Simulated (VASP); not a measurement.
# Co3Ge2 (P-6m2) in VASP: single point with PBEsol

Aim: the single point of Co3Ge2 with PBEsol.

All numbers are computed with VASP 6.6.1; they aren't measurements. Logs are shortened: lines on timing, memory, paths and dates and some standing lists are left out, and cuts for length are marked.

## 1. The cell of the first run

It takes space group P-6m2 (No. 187, hexagonal). Conventional cell: a = 3.873 Å, b = 3.873 Å, c = 4.796 Å, α = 90.00°, β = 90.00°, γ = 120.00°. Within 3.1 Å of Co (site symmetry 3m) lie 5 Co at 2.32 to 2.55 Å and 6 Ge at 2.52 to 2.55 Å. Co (site symmetry -6m2) has 5 Ge at 2.24 to 2.40 Å and 6 Co at 2.55 Å within 3.0 Å. Ge (site symmetry -6m2) has 8 Co at 2.40 to 2.52 Å and 6 Ge at 3.28 Å within 3.3 Å. Ge (site symmetry -6m2) has 9 Co at 2.24 to 2.55 Å within 3.0 Å.

## 2. Single point, PBEsol, collinear spin, ferromagnetic start

File INCAR:

```
SYSTEM = Co3Ge2
PREC = Accurate
ENCUT = 600
EDIFF = 1E-6
ISMEAR = 0
SIGMA = 0.1
LREAL = .False.
LASPH = .True.
NELM = 200
ALGO = Normal
ISIF = 2
LWAVE = .False.
LCHARG = .False.
ISPIN = 2
MAGMOM = 0.86 0.86 0.44 0 0
LORBIT = 11
LMAXMIX = 4
GGA = PS
NBANDS = 40
GGA_COMPAT = .False.
```

File KPOINTS:

```
Automatic mesh
0
Gamma
  12 12 8
  0 0 0
```

File POSCAR:

```
Co3Ge2
1.0
    3.8731329870      0.0000000000      0.0000000000
   -1.9365664935      3.3542315590      0.0000000000
    0.0000000000      0.0000000000      4.7956043890
Co Ge
3 2
Direct
    0.6666666667      0.3333333333      0.2422894061
    0.6666666667      0.3333333333      0.7577105939
    0.0000000000      0.0000000000      0.5000000000
    0.0000000000      0.0000000000      0.0000000000
    0.3333333333      0.6666666667      0.5000000000
```

Potentials or basis: VASP PAW PBE potentials, release 64 (Co, Ge_d).

The run is started by

```sh
cat potpaw_PBE.64/Co/POTCAR potpaw_PBE.64/Ge_d/POTCAR > POTCAR
mpirun -np 1 vasp_std > vasp.out
```

OUTCAR:

```text
SYSTEM = Co3Ge2
   PREC = Accurate
   ENCUT = 600
   EDIFF = 1E-6
   ISMEAR = 0
   LREAL = .False.
   LASPH = .True.
   NELM = 200
   ISIF = 2
   ISPIN = 2
   LORBIT = 11
   GGA = PS

 ion  position               nearest neighbor table
   1  0.667  0.333  0.242-   2 2.32   2 2.47   4 2.52   4 2.52   4 2.52   5 2.55   3 2.55   5 2.55
                             3 2.55   3 2.55   5 2.55
   2  0.667  0.333  0.758-   1 2.32   1 2.47   4 2.52   4 2.52   4 2.52   3 2.55   5 2.55   5 2.55
                             3 2.55   3 2.55   5 2.55
   3  0.000  0.000  0.500-   5 2.24   5 2.24   5 2.24   4 2.40   4 2.40   1 2.55   2 2.55   2 2.55
                             1 2.55   2 2.55   1 2.55
   4  0.000  0.000  0.000-   3 2.40   3 2.40   1 2.52   2 2.52   1 2.52   2 2.52   1 2.52   2 2.52

   5  0.333  0.667  0.500-   3 2.24   3 2.24   3 2.24   1 2.55   2 2.55   1 2.55   2 2.55   1 2.55
                             2 2.55

  LATTYP: Found a hexagonal cell.
 ALAT       =     3.8731329870
 C/A-ratio  =     1.2381718896

  Lattice vectors:

 A1 = (   3.8731329870,   0.0000000000,   0.0000000000)
 A2 = (  -1.9365664935,   3.3542315590,   0.0000000000)
 A3 = (   0.0000000000,   0.0000000000,   4.7956043890)

Analysis of symmetry for initial positions (statically):
=====================================================================
 Subroutine PRICEL returns:
 Original cell was already a primitive cell.

 Routine SETGRP: Setting up the symmetry group for a
 hexagonal supercell.

 Subroutine GETGRP returns: Found 12 space group operations
 (whereof 12 operations were pure point group operations)
 out of a pool of 24 trial point group operations.

The static configuration has the point symmetry D_3h.

Analysis of symmetry for dynamics (positions and initial velocities):
=====================================================================
 Subroutine PRICEL returns:
 Original cell was already a primitive cell.

 Routine SETGRP: Setting up the symmetry group for a
 hexagonal supercell.

 Subroutine GETGRP returns: Found 12 space group operations
 (whereof 12 operations were pure point group operations)
 out of a pool of 24 trial point group operations.

The dynamic configuration has the point symmetry D_3h.

Analysis of structural, dynamic, and magnetic symmetry:
=====================================================================
 Subroutine PRICEL returns:
 Original cell was already a primitive cell.

 Routine SETGRP: Setting up the symmetry group for a
 hexagonal supercell.

 Subroutine GETGRP returns: Found 12 space group operations
 (whereof 12 operations were pure point group operations)
 out of a pool of 24 trial point group operations.

The overall configuration has the point symmetry D_3h.

 Subroutine INISYM returns: Found 12 space group operations
 (whereof 12 operations are pure point group operations),
 and found     1 'primitive' translations

----------------------------------------------------------------------------------------

                                     Primitive cell

  volume of cell :      62.3015

  direct lattice vectors                    reciprocal lattice vectors
     3.873132987  0.000000000  0.000000000     0.258188914  0.149065439  0.000000000
    -1.936566493  3.354231559  0.000000000     0.000000000  0.298130878  0.000000000
     0.000000000  0.000000000  4.795604389     0.000000000  0.000000000  0.208524290

  length of vectors
     3.873132987  3.873132987  4.795604389     0.298130878  0.298130878  0.208524290

  position of ions in fractional coordinates (direct lattice)
     0.666666667  0.333333333  0.242289406
     0.666666667  0.333333333  0.757710594
     0.000000000  0.000000000  0.500000000
     0.000000000  0.000000000  0.000000000
     0.333333333  0.666666667  0.500000000

  ion indices of the primitive-cell ions
   primitive index   ion index
                 1           1
                 2           2
                 3           3
                 4           4
                 5           5

----------------------------------------------------------------------------------------

 KPOINTS: Automatic mesh

Automatic generation of k-mesh.
 Grid dimensions read from file:
 generate k-points for:   12   12    8

 Generating k-lattice:

  Cartesian coordinates                     Fractional coordinates (reciprocal lattice)
     0.021515743  0.012422120  0.000000000     0.083333333  0.000000000  0.000000000
     0.000000000  0.024844240  0.000000000     0.000000000  0.083333333  0.000000000
     0.000000000  0.000000000  0.026065536     0.000000000  0.000000000  0.125000000

  Length of vectors
     0.024844240  0.024844240  0.026065536

  Shift w.r.t. Gamma in fractional coordinates (k-lattice)
     0.000000000  0.000000000  0.000000000

 Subroutine IBZKPT returns following result:
 ===========================================

 Found     95 irreducible k-points:

 Following reciprocal coordinates:
            Coordinates               Weight
  0.000000  0.000000  0.000000      1.000000
  0.083333 -0.000000  0.000000      6.000000
  0.166667  0.000000  0.000000      6.000000
  0.250000  0.000000  0.000000      6.000000
  0.333333  0.000000  0.000000      6.000000
  0.416667  0.000000  0.000000      6.000000
[... 16 lines left out ...]
  0.250000  0.000000  0.125000     12.000000
  0.333333  0.000000  0.125000     12.000000
 [... further k-points ...]
   k-points           NKPTS =     95   k-points in BZ     NKDIM =     95   number of bands    NBANDS=     40
   number of dos      NEDOS =    301   number of ions     NIONS =      5
   total plane-waves  NPLWV =  40960
   dimension x,y,z NGX =    32 NGY =   32 NGZ =   40
   dimension x,y,z NGXF=    64 NGYF=   64 NGZF=   80
   ions per type =               3   2
   NGX,Y,Z   is equivalent  to a cutoff of  13.74, 13.74, 13.87 a.u.
   NGXF,Y,Z  is equivalent  to a cutoff of  27.47, 27.47, 27.73 a.u.
 SYSTEM =  Co3Ge2
   PREC   = accura    normal or accurate (medium, high low for compatibility)
   ISTART =      0    job   : 0-new  1-cont  2-samecut
   ICHARG =      2    charge: 1-file 2-atom 10-const
   ISPIN  =      2    spin polarized calculation?
   LNONCOLLINEAR =      F non collinear calculations
   LSORBIT =      F    spin-orbit coupling
   LASPH  =      T    aspherical Exc in radial PAW
   ENCUT  =  600.0 eV  44.10 Ry    6.64 a.u.   7.74  7.74  9.58*2*pi/ulx,y,z
   NELM   =    200;   NELMIN=  2; NELMDL= -5     # of ELM steps
   EDIFF  = 0.1E-05   stopping-criterion for ELM
   LREAL  =      F    real-space projection
[... 7 lines left out ...]
   TEBEG  =    0.0;   TEEND  =   0.0 temperature during run
   PSTRESS=    0.0 pullay stress
   NELECT =      55.0000    total number of electrons
   NUPDOWN=      -1.0000    fix difference up-down
   EMIN   =  10.00;   EMAX   =-10.00  energy-range for DOS
   EFERMI =   0.00;   METHOD = LEGACY
   ISMEAR =     0;   SIGMA  =   0.10  broadening in eV -4-tet -1-fermi 0-gaus
   EFERMI_NEDOS =   21; number of points for ismear=-14 and -15
   IALGO  =     38    algorithm
   IMIX   =      4    mixing-type and parameters
     AMIX     =   0.40;   BMIX     =  1.00
     AMIX_MAG =   1.60;   BMIX_MAG =  1.00
  volume/ion in A,a.u.               =      12.46        84.09
  Fermi-wavevector in a.u.,A,eV,Ry     =   1.570469  2.967757 33.557055  2.466374
  Thomas-Fermi vector in A             =   2.672198
   LORBIT       =     11    0 simple, 1 ext, 2 COOP (PROOUT), +10 PAW based schemes
   GGA     = PS    functional components
   LHFCALC =     F    Hartree Fock is set to
   AEXX    =    0.0000 exact exchange contribution
   IVDW    =     0    specifies the selected vdW correction
   LEPSILON=     F    determine dielectric tensor
   LRPA    =     F    only Hartree local field effects (RPA)
 spin polarized calculation
 Gauss-broadening in eV      SIGMA  =   0.10
  energy-cutoff  :      600.00
  volume of cell :       62.30
 maximum number of plane-waves:      2109
 NGX is ok and might be reduce to    32
   NGX = 15   NGY = 15   NGZ = 19

 number of electron      54.9999996 magnetization       1.8201671

 Free energy of the ion-electron system (eV)
  ---------------------------------------------------
  ext. energy  EPLUGINS =         0.00000000
  ---------------------------------------------------
  free energy    TOTEN  =       -33.93067199 eV

  energy without entropy =      -33.91063489  energy(sigma->0) =      -33.92065344

 E-fermi :   9.4423     XC(G=0): -13.0289

 val. band max:        9.4388474396   @ k =   0.4167   0.0833   0.0000
 cond. band min:       9.4428353642   @ k =   0.2500   0.2500   0.5000
 fundamental gap:      0.0039879246
 Fermi energy:         9.4423248669

 spin component 1

 k-point     1 :       0.0000    0.0000    0.0000
  band No.  band energies     occupation
      1     -15.0113      1.00000
      2     -14.9699      1.00000
      3     -14.9699      1.00000
      4     -14.9035      1.00000
      5     -14.9035      1.00000
      6     -14.8338      1.00000
[... 31 lines left out ...]
     38      19.4686      0.00000
     39      19.4686      0.00000

 k-point     2 :       0.0833   -0.0000    0.0000
  band No.  band energies     occupation
      1     -15.0108      1.00000
      2     -14.9701      1.00000
      3     -14.9699      1.00000
      4     -14.9043      1.00000
      5     -14.9033      1.00000
      6     -14.8334      1.00000
[... 913 lines left out ...]
     38      18.9124      0.00000
     39      19.0668      0.00000

 k-point    24 :       0.3333    0.0000    0.1250
  band No.  band energies     occupation
      1     -15.0053      1.00000
      2     -14.9711      1.00000
      3     -14.9704      1.00000
      4     -14.9128      1.00000
      5     -14.9016      1.00000
      6     -14.8287      1.00000
[... 31 lines left out ...]
     38      19.5668      0.00000
     39      19.8930      0.00000

 [... further k-points ...]

 spin component 2

 k-point     1 :       0.0000    0.0000    0.0000
  band No.  band energies     occupation
      1     -15.0180      1.00000
      2     -14.9778      1.00000
      3     -14.9778      1.00000
      4     -14.9105      1.00000
      5     -14.9105      1.00000
      6     -14.8398      1.00000
[... 31 lines left out ...]
     38      19.5639      0.00000
     39      19.5639      0.00000

 k-point     2 :       0.0833   -0.0000    0.0000
  band No.  band energies     occupation
      1     -15.0175      1.00000
      2     -14.9780      1.00000
      3     -14.9778      1.00000
      4     -14.9114      1.00000
      5     -14.9103      1.00000
      6     -14.8394      1.00000
[... 913 lines left out ...]
     38      19.0149      0.00000
     39      19.1567      0.00000

 k-point    24 :       0.3333    0.0000    0.1250
  band No.  band energies     occupation
      1     -15.0120      1.00000
      2     -14.9790      1.00000
      3     -14.9783      1.00000
      4     -14.9198      1.00000
      5     -14.9086      1.00000
      6     -14.8347      1.00000
[... 31 lines left out ...]
     38      19.6219      0.00000
     39      20.0124      0.00000

 [... further k-points ...]

 [bands above 39 left out]

------------------------ aborting loop because EDIFF is reached ----------------------------------------

  FORCE on cell =-STRESS in cart. coord.  units (eV):
  Direction    XX          YY          ZZ          XY          YZ          ZX
  --------------------------------------------------------------------------------------
  -------------------------------------------------------------------------------------
  Total       -0.0671766     -0.0671766     -0.0537542      0.0000000     -0.0000000      0.0000000
  in kB       -1.7275474     -1.7275474     -1.3823696      0.0000000     -0.0000000      0.0000000
  external PRESSURE =      -1.6124881 kB  Pullay stress =       0.0000000 kB

 VOLUME and BASIS-vectors are now :
 -----------------------------------------------------------------------------
  energy-cutoff  :      600.00
  volume of cell :       62.30
      direct lattice vectors                 reciprocal lattice vectors
     3.873132987  0.000000000  0.000000000     0.258188914  0.149065439  0.000000000
    -1.936566493  3.354231559  0.000000000     0.000000000  0.298130878  0.000000000
     0.000000000  0.000000000  4.795604389     0.000000000  0.000000000  0.208524290

 POSITION                                       TOTAL-FORCE (eV/Angst)
 -----------------------------------------------------------------------------------
      1.93657      1.11808      1.16192        -0.000000     -0.000000     -0.003250
      1.93657      1.11808      3.63368        -0.000000     -0.000000      0.003250
      0.00000      0.00000      2.39780         0.000000     -0.000000      0.000000
      0.00000      0.00000      0.00000        -0.000000     -0.000000      0.000000
     -0.00000      2.23615      2.39780        -0.000000      0.000000      0.000000
 -----------------------------------------------------------------------------------
    total drift:                                0.000002     -0.000001     -0.000000

  FREE ENERGIE OF THE ION-ELECTRON SYSTEM (eV)
  ---------------------------------------------------
  free  energy   TOTEN  =       -33.9306719909 eV

  energy  without entropy=      -33.9106348908  energy(sigma->0) =      -33.92065344

 total charge

# of ion       s       p       d       tot
------------------------------------------
    1        0.434   0.514   7.408   8.356
    2        0.434   0.514   7.408   8.356
    3        0.482   0.645   7.576   8.704
    4        1.095   1.207  10.096  12.399
    5        1.122   1.306  10.143  12.571
--------------------------------------------------
tot          3.568   4.186  42.632  50.386

 magnetization (x)

# of ion       s       p       d       tot
------------------------------------------
    1        0.003  -0.003   0.766   0.766
    2        0.003  -0.003   0.766   0.766
    3       -0.002  -0.015   0.397   0.380
    4       -0.004  -0.024  -0.006  -0.033
    5       -0.003  -0.029  -0.005  -0.036
--------------------------------------------------
tot         -0.001  -0.075   1.918   1.842
```

It took 10 min on 1 thread of Oxide Virtual Turin-like, shared host; peak memory 0.48 GiB.

Results:

* Free energy: -33.9307 eV
* Pressure: -0.2 GPa
* Largest force: 0.003 eV/Å
* Net moment: 1.82 μB per cell
* Site moments: Co +0.77, +0.38 (each value once); Ge -0.03, -0.04 μB
* Valence electrons inside the program's atomic spheres: Co 8.36, 8.70 (each value once); Ge 12.40, 12.57

Forces on the atoms (eV/Å):
```
Co   0.000  0.000 -0.003
Co   0.000  0.000  0.003
Co   0.000  0.000  0.000
Ge   0.000  0.000  0.000
Ge   0.000  0.000  0.000
```

Levels at points of the mesh, in eV from the Fermi level:
Spin up:
| k point | band 27 | band 28 | band 29 | band 30 | band 31 | band 32 |
| --- | --- | --- | --- | --- | --- | --- |
| (0.00, 0.00, 0.00) | -0.42 | 0.87 | 2.56 | 2.56 | 3.49 | 4.12 |
| (0.50, 0.00, 0.00) | -0.95 | -0.78 | -0.68 | -0.04 | 1.30 | 2.92 |
| (0.00, 0.00, 0.50) | -0.70 | 1.22 | 2.91 | 3.73 | 3.73 | 4.24 |
| (0.50, 0.00, 0.50) | -0.79 | -0.58 | -0.41 | 1.00 | 2.14 | 2.86 |
Spin down:
```tsv
k point	band 23	band 24	band 25	band 26	band 27	band 28	band 29	band 30	band 31	band 32
(0.00, 0.00, 0.00)	-0.33	-0.28	-0.28	0.46	0.46	1.51	2.74	2.74	3.52	4.38
(0.50, 0.00, 0.00)	-0.88	-0.73	-0.52	-0.43	-0.33	0.04	0.32	0.55	1.69	3.26
(0.00, 0.00, 0.50)	-0.86	-0.15	-0.15	-0.06	-0.06	1.27	3.00	3.92	3.92	4.48
(0.50, 0.00, 0.50)	-1.21	-1.10	-0.59	-0.52	-0.18	0.10	0.18	1.56	2.52	3.09
```

Caveat: the PAW data sets were made with another functional, which shifts forces and pressure a little.
